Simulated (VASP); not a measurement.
# LiCd3 (P-6m2) in VASP: single point with r2SCAN

Aim: the single point of LiCd3 with r2SCAN.

All numbers are computed with VASP 6.6.1; they aren't measurements. Logs are shortened: lines on timing, memory, paths and dates and some standing lists are left out, and cuts for length are marked.

### Step 1. The cell of the first run

It takes space group P-6m2 (No. 187, hexagonal). Conventional cell: a = 3.213 Å, b = 3.213 Å, c = 10.074 Å, α = 90.00°, β = 90.00°, γ = 120.00°. Within 4.0 Å of Li (site symmetry -6m2) lie 6 Cd at 3.00 Å and 6 Li at 3.21 Å. Cd (site symmetry -6m2) has 12 Cd at 3.21 to 3.25 Å within 4.2 Å. Cd (site symmetry 3m) has 3 Li at 3.00 Å and 9 Cd at 3.21 to 3.25 Å within 4.0 Å.

### Step 2. Single point, r2SCAN (strained)

The input, POSCAR:

```
LiCd3
1.0
    3.2125761410      0.0000000000      0.0000000000
   -1.6062880705      2.7821725497      0.0000000000
    0.0000000000      0.0000000000     10.0736417589
Li Cd
1 3
Direct
    0.0000000000      0.0000000000      0.0000000000
    0.0000000000      0.0000000000      0.5000000000
    0.6666666700      0.3333333300      0.2345179300
    0.6666666700      0.3333333300      0.7654820700
```

The input, INCAR.step1:

```
  PREC = Accurate
  ENCUT = 520
  ISMEAR = 0
  SIGMA = 0.1
  LREAL = F
  LASPH = T
  NELM = 100
  NBANDS = 28
  GGA = PE
  ALGO = Normal
  EDIFF = 1E-4
  LWAVE = T
  LCHARG = F
```

The input, INCAR.step2:

```
  PREC = Accurate
  ENCUT = 520
  EDIFF = 1E-7
  ISMEAR = 0
  SIGMA = 0.1
  LREAL = F
  LASPH = T
  NELM = 100
  ALGO = Normal
  ISIF = 2
  LWAVE = F
  LCHARG = T
  METAGGA = R2SCAN
  LMIXTAU = T
  LELF = T
  LVHAR = T
  NBANDS = 28
  ISTART = 1
```

The input, KPOINTS:

```
regular mesh
0
Gamma
  15 15 6
```

Potentials or basis: VASP PAW PBE potentials, release 64 (Li_sv, Cd).

Run with:

```sh
> cat potpaw_PBE.64/Li_sv/POTCAR potpaw_PBE.64/Cd/POTCAR > POTCAR
> cp INCAR.step1 INCAR
> mpirun -np 1 vasp_std > vasp.out
> cp INCAR.step2 INCAR
> mpirun -np 1 vasp_std > vasp.out
```

OUTCAR:

```text
PREC = Accurate
   ENCUT = 520
   EDIFF = 1E-7
   ISMEAR = 0
   LREAL = F
   LASPH = T
   NELM = 100
   ISIF = 2
   METAGGA = R2SCAN
   ISTART = 1

 ion  position               nearest neighbor table
   1  0.000  0.000  0.000-   3 3.00   4 3.00   3 3.00   4 3.00   3 3.00   4 3.00
   2  0.000  0.000  0.500-   3 3.25   4 3.25   3 3.25   4 3.25   3 3.25   4 3.25
   3  0.667  0.333  0.235-   1 3.00   1 3.00   1 3.00   2 3.25   2 3.25   2 3.25
   4  0.667  0.333  0.765-   1 3.00   1 3.00   1 3.00   2 3.25   2 3.25   2 3.25

  LATTYP: Found a hexagonal cell.
 ALAT       =     3.2125761410
 C/A-ratio  =     3.1356896512

  Lattice vectors:

 A1 = (   3.2125761410,   0.0000000000,   0.0000000000)
 A2 = (  -1.6062880705,   2.7821725497,   0.0000000000)
 A3 = (   0.0000000000,   0.0000000000,  10.0736417589)

Analysis of symmetry for initial positions (statically):
=====================================================================
 Subroutine PRICEL returns:
 Original cell was already a primitive cell.

 Routine SETGRP: Setting up the symmetry group for a
 hexagonal supercell.

 Subroutine GETGRP returns: Found 12 space group operations
 (whereof 12 operations were pure point group operations)
 out of a pool of 24 trial point group operations.

The static configuration has the point symmetry D_3h.

Analysis of symmetry for dynamics (positions and initial velocities):
=====================================================================
 Subroutine PRICEL returns:
 Original cell was already a primitive cell.

 Routine SETGRP: Setting up the symmetry group for a
 hexagonal supercell.

 Subroutine GETGRP returns: Found 12 space group operations
 (whereof 12 operations were pure point group operations)
 out of a pool of 24 trial point group operations.

The dynamic configuration has the point symmetry D_3h.

 Subroutine INISYM returns: Found 12 space group operations
 (whereof 12 operations are pure point group operations),
 and found     1 'primitive' translations

----------------------------------------------------------------------------------------

                                     Primitive cell

  volume of cell :      90.0376

  direct lattice vectors                    reciprocal lattice vectors
     3.212576141  0.000000000  0.000000000     0.311276669  0.179715669  0.000000000
    -1.606288070  2.782172550  0.000000000     0.000000000  0.359431337  0.000000000
     0.000000000  0.000000000 10.073641759     0.000000000  0.000000000  0.099268966

  length of vectors
     3.212576141  3.212576141 10.073641759     0.359431337  0.359431337  0.099268966

  position of ions in fractional coordinates (direct lattice)
     0.000000000  0.000000000  0.000000000
     0.000000000  0.000000000  0.500000000
     0.666666670  0.333333330  0.234517930
     0.666666670  0.333333330  0.765482070

  ion indices of the primitive-cell ions
   primitive index   ion index
                 1           1
                 2           2
                 3           3
                 4           4

----------------------------------------------------------------------------------------

 KPOINTS: regular mesh

Automatic generation of k-mesh.
 Grid dimensions read from file:
 generate k-points for:   15   15    6

 Generating k-lattice:

  Cartesian coordinates                     Fractional coordinates (reciprocal lattice)
     0.020751778  0.011981045  0.000000000     0.066666667  0.000000000  0.000000000
     0.000000000  0.023962089  0.000000000     0.000000000  0.066666667  0.000000000
     0.000000000  0.000000000  0.016544828     0.000000000  0.000000000  0.166666667

  Length of vectors
     0.023962089  0.023962089  0.016544828

  Shift w.r.t. Gamma in fractional coordinates (k-lattice)
     0.000000000  0.000000000  0.000000000

 Subroutine IBZKPT returns following result:
 ===========================================

 Found    108 irreducible k-points:

 Following reciprocal coordinates:
            Coordinates               Weight
  0.000000  0.000000  0.000000      1.000000
  0.066667  0.000000  0.000000      6.000000
  0.133333 -0.000000  0.000000      6.000000
  0.200000  0.000000  0.000000      6.000000
  0.266667 -0.000000  0.000000      6.000000
  0.333333  0.000000  0.000000      6.000000
[... 16 lines left out ...]
  0.333333  0.200000  0.000000     12.000000
  0.400000  0.200000  0.000000      6.000000
 [... further k-points ...]
   k-points           NKPTS =    108   k-points in BZ     NKDIM =    108   number of bands    NBANDS=     28
   number of dos      NEDOS =    301   number of ions     NIONS =      4
   total plane-waves  NPLWV =  46080
   dimension x,y,z NGX =    24 NGY =   24 NGZ =   80
   dimension x,y,z NGXF=    48 NGYF=   48 NGZF=  160
   ions per type =               1   3
   NGX,Y,Z   is equivalent  to a cutoff of  12.42, 12.42, 13.20 a.u.
   NGXF,Y,Z  is equivalent  to a cutoff of  24.84, 24.84, 26.40 a.u.
 SYSTEM =  unknown system
   PREC   = accura    normal or accurate (medium, high low for compatibility)
   ISTART =      1    job   : 0-new  1-cont  2-samecut
   ICHARG =      0    charge: 1-file 2-atom 10-const
   ISPIN  =      1    spin polarized calculation?
   LNONCOLLINEAR =      F non collinear calculations
   LSORBIT =      F    spin-orbit coupling
   LASPH  =      T    aspherical Exc in radial PAW
   ENCUT  =  520.0 eV  38.22 Ry    6.18 a.u.   5.97  5.97 18.73*2*pi/ulx,y,z
   NELM   =    100;   NELMIN=  2; NELMDL=  0     # of ELM steps
   EDIFF  = 0.1E-06   stopping-criterion for ELM
   LREAL  =      F    real-space projection
   EDIFFG = 0.1E-05   stopping-criterion for IOM
   NSW    =      0    number of steps for IOM
   IBRION =     -1    ionic relax: 0-MD 1-quasi-New 2-CG
   NFREE  =      0    steps in history (QN), initial steepest desc. (CG)
   ISIF   =      2    stress and relaxation
   ISYM   =      2    0-nonsym 1-usesym 2-fastsym
   POTIM  = 0.5000    time-step for ionic-motion
   TEBEG  =    0.0;   TEEND  =   0.0 temperature during run
   PSTRESS=    0.0 pullay stress
   NELECT =      39.0000    total number of electrons
   NUPDOWN=      -1.0000    fix difference up-down
   EMIN   =  10.00;   EMAX   =-10.00  energy-range for DOS
   EFERMI =   0.00;   METHOD = LEGACY
   ISMEAR =     0;   SIGMA  =   0.10  broadening in eV -4-tet -1-fermi 0-gaus
   EFERMI_NEDOS =   21; number of points for ismear=-14 and -15
   IALGO  =     38    algorithm
   IMIX   =      4    mixing-type and parameters
     AMIX     =   0.40;   BMIX     =  1.00
     AMIX_MAG =   1.60;   BMIX_MAG =  1.00
  volume/ion in A,a.u.               =      22.51       151.90
  Fermi-wavevector in a.u.,A,eV,Ry     =   1.238668  2.340744 20.875409  1.534299
  Thomas-Fermi vector in A             =   2.373184
   LORBIT       =      0    0 simple, 1 ext, 2 COOP (PROOUT), +10 PAW based schemes
   METAGGA = R2SCAN    functional components
   LHFCALC =     F    Hartree Fock is set to
   AEXX    =    0.0000 exact exchange contribution
   IVDW    =     0    specifies the selected vdW correction
   LEPSILON=     F    determine dielectric tensor
   LRPA    =     F    only Hartree local field effects (RPA)
 non-spin polarized calculation
 Gauss-broadening in eV      SIGMA  =   0.10
  energy-cutoff  :      520.00
  volume of cell :       90.04
 maximum number of plane-waves:      2460
 NGX is ok and might be reduce to    24
   NGX = 11   NGY = 11   NGZ = 37

 number of electron      39.0000014 magnetization

 Free energy of the ion-electron system (eV)
  ---------------------------------------------------
  ext. energy  EPLUGINS =         0.00000000
  ---------------------------------------------------
  free energy    TOTEN  =       -63.02985821 eV

  energy without entropy =      -63.02431577  energy(sigma->0) =      -63.02708699

 E-fermi :   1.9451     XC(G=0): -10.5353

 val. band max:        1.9279869925   @ k =   0.3333   0.0000   0.3333
 cond. band min:       1.9472400878   @ k =   0.4000   0.2000   0.0000
 fundamental gap:      0.0192530953
 Fermi energy:         1.9451159842

 k-point     1 :       0.0000    0.0000    0.0000
  band No.  band energies     occupation
      1     -46.3928      2.00000
      2      -7.7898      2.00000
      3      -7.6128      2.00000
      4      -7.5200      2.00000
      5      -7.4322      2.00000
      6      -7.4322      2.00000
[... 20 lines left out ...]
     27      15.3763      0.00000
     28      15.6974      0.00000

 k-point     2 :       0.0667    0.0000    0.0000
  band No.  band energies     occupation
      1     -46.3925      2.00000
      2      -7.7648      2.00000
      3      -7.5887      2.00000
      4      -7.5088      2.00000
      5      -7.4372      2.00000
      6      -7.4063      2.00000
[... 20 lines left out ...]
     27      14.5156      0.00000
     28      14.9493      0.00000

 k-point     3 :       0.1333   -0.0000    0.0000
  band No.  band energies     occupation
      1     -46.3917      2.00000
      2      -7.7131      2.00000
      3      -7.5460      2.00000
      4      -7.4994      2.00000
      5      -7.4419      2.00000
      6      -7.4054      2.00000
[... 20 lines left out ...]
     27      12.5975      0.00000
     28      14.1137      0.00000

 k-point     4 :       0.2000    0.0000    0.0000
  band No.  band energies     occupation
      1     -46.3904      2.00000
      2      -7.7072      2.00000
      3      -7.5622      2.00000
      4      -7.5023      2.00000
      5      -7.4508      2.00000
      6      -7.4187      2.00000
[... 578 lines left out ...]
     27       7.8374      0.00000
     28      10.4144      0.00000

 k-point    23 :       0.3333    0.2000    0.0000
  band No.  band energies     occupation
      1     -46.3856      2.00000
      2      -7.7004      2.00000
      3      -7.6789      2.00000
      4      -7.6055      2.00000
      5      -7.5180      2.00000
      6      -7.4517      2.00000
[... 20 lines left out ...]
     27       7.3756      0.00000
     28       9.0183      0.00000

 k-point    24 :       0.4000    0.2000    0.0000
  band No.  band energies     occupation
      1     -46.3854      2.00000
      2      -7.7135      2.00000
      3      -7.6851      2.00000
      4      -7.6135      2.00000
      5      -7.5251      2.00000
      6      -7.4534      2.00000
[... 20 lines left out ...]
     27       6.9469      0.00000
     28       8.1887      0.00000

 [... further k-points ...]
[... 5 lines left out ...]
  --------------------------------------------------------------------------------------
  -------------------------------------------------------------------------------------
  Total       -2.0084283     -2.0084283     -2.3370884      0.0000000      0.0000000      0.0000000
  in kB      -35.7390436    -35.7390436    -41.5873956      0.0000000      0.0000000      0.0000000
  external PRESSURE =     -37.6884942 kB  Pullay stress =       0.0000000 kB

 VOLUME and BASIS-vectors are now :
 -----------------------------------------------------------------------------
  energy-cutoff  :      520.00
  volume of cell :       90.04
      direct lattice vectors                 reciprocal lattice vectors
     3.212576141  0.000000000  0.000000000     0.311276669  0.179715669  0.000000000
    -1.606288070  2.782172550  0.000000000     0.000000000  0.359431337  0.000000000
     0.000000000  0.000000000 10.073641759     0.000000000  0.000000000  0.099268966

 POSITION                                       TOTAL-FORCE (eV/Angst)
 -----------------------------------------------------------------------------------
      0.00000      0.00000      0.00000        -0.000000      0.000000      0.000000
      0.00000      0.00000      5.03682        -0.000000      0.000000      0.000000
      1.60629      0.92739      2.36245         0.000000     -0.000000      0.080279
      1.60629      0.92739      7.71119         0.000000      0.000000     -0.080279
 -----------------------------------------------------------------------------------
    total drift:                               -0.000010      0.000006     -0.000000

  FREE ENERGIE OF THE ION-ELECTRON SYSTEM (eV)
  ---------------------------------------------------
  free  energy   TOTEN  =       -63.0298582109 eV

  energy  without entropy=      -63.0243157709  energy(sigma->0) =      -63.02708699
```

It took 7.4 min on 1 thread of Intel Xeon 6975P-C (Granite Rapids), shared host; peak memory 0.36 GiB.

What came out:

```yaml
Free_energy: -63.0299 eV
Largest_force: 0.080 eV/Å
Band_gap_on_the_k_mesh: zero (an odd number of electrons rules out a gap without spin polarisation)
```

Forces in eV/Å, atoms in the order of the input:
```
Li   0.000  0.000  0.000
Cd   0.000  0.000  0.000
Cd   0.000  0.000  0.080
Cd   0.000  0.000 -0.080
```

Caveat: the cell differs from its parent crystal (strained); the cutoff is under 1.25 times the usual one of these potentials, so pressure, stress and relaxed cells hold a basis-set (Pulay) error; the PAW data sets were made with another functional, which shifts forces and pressure a little.
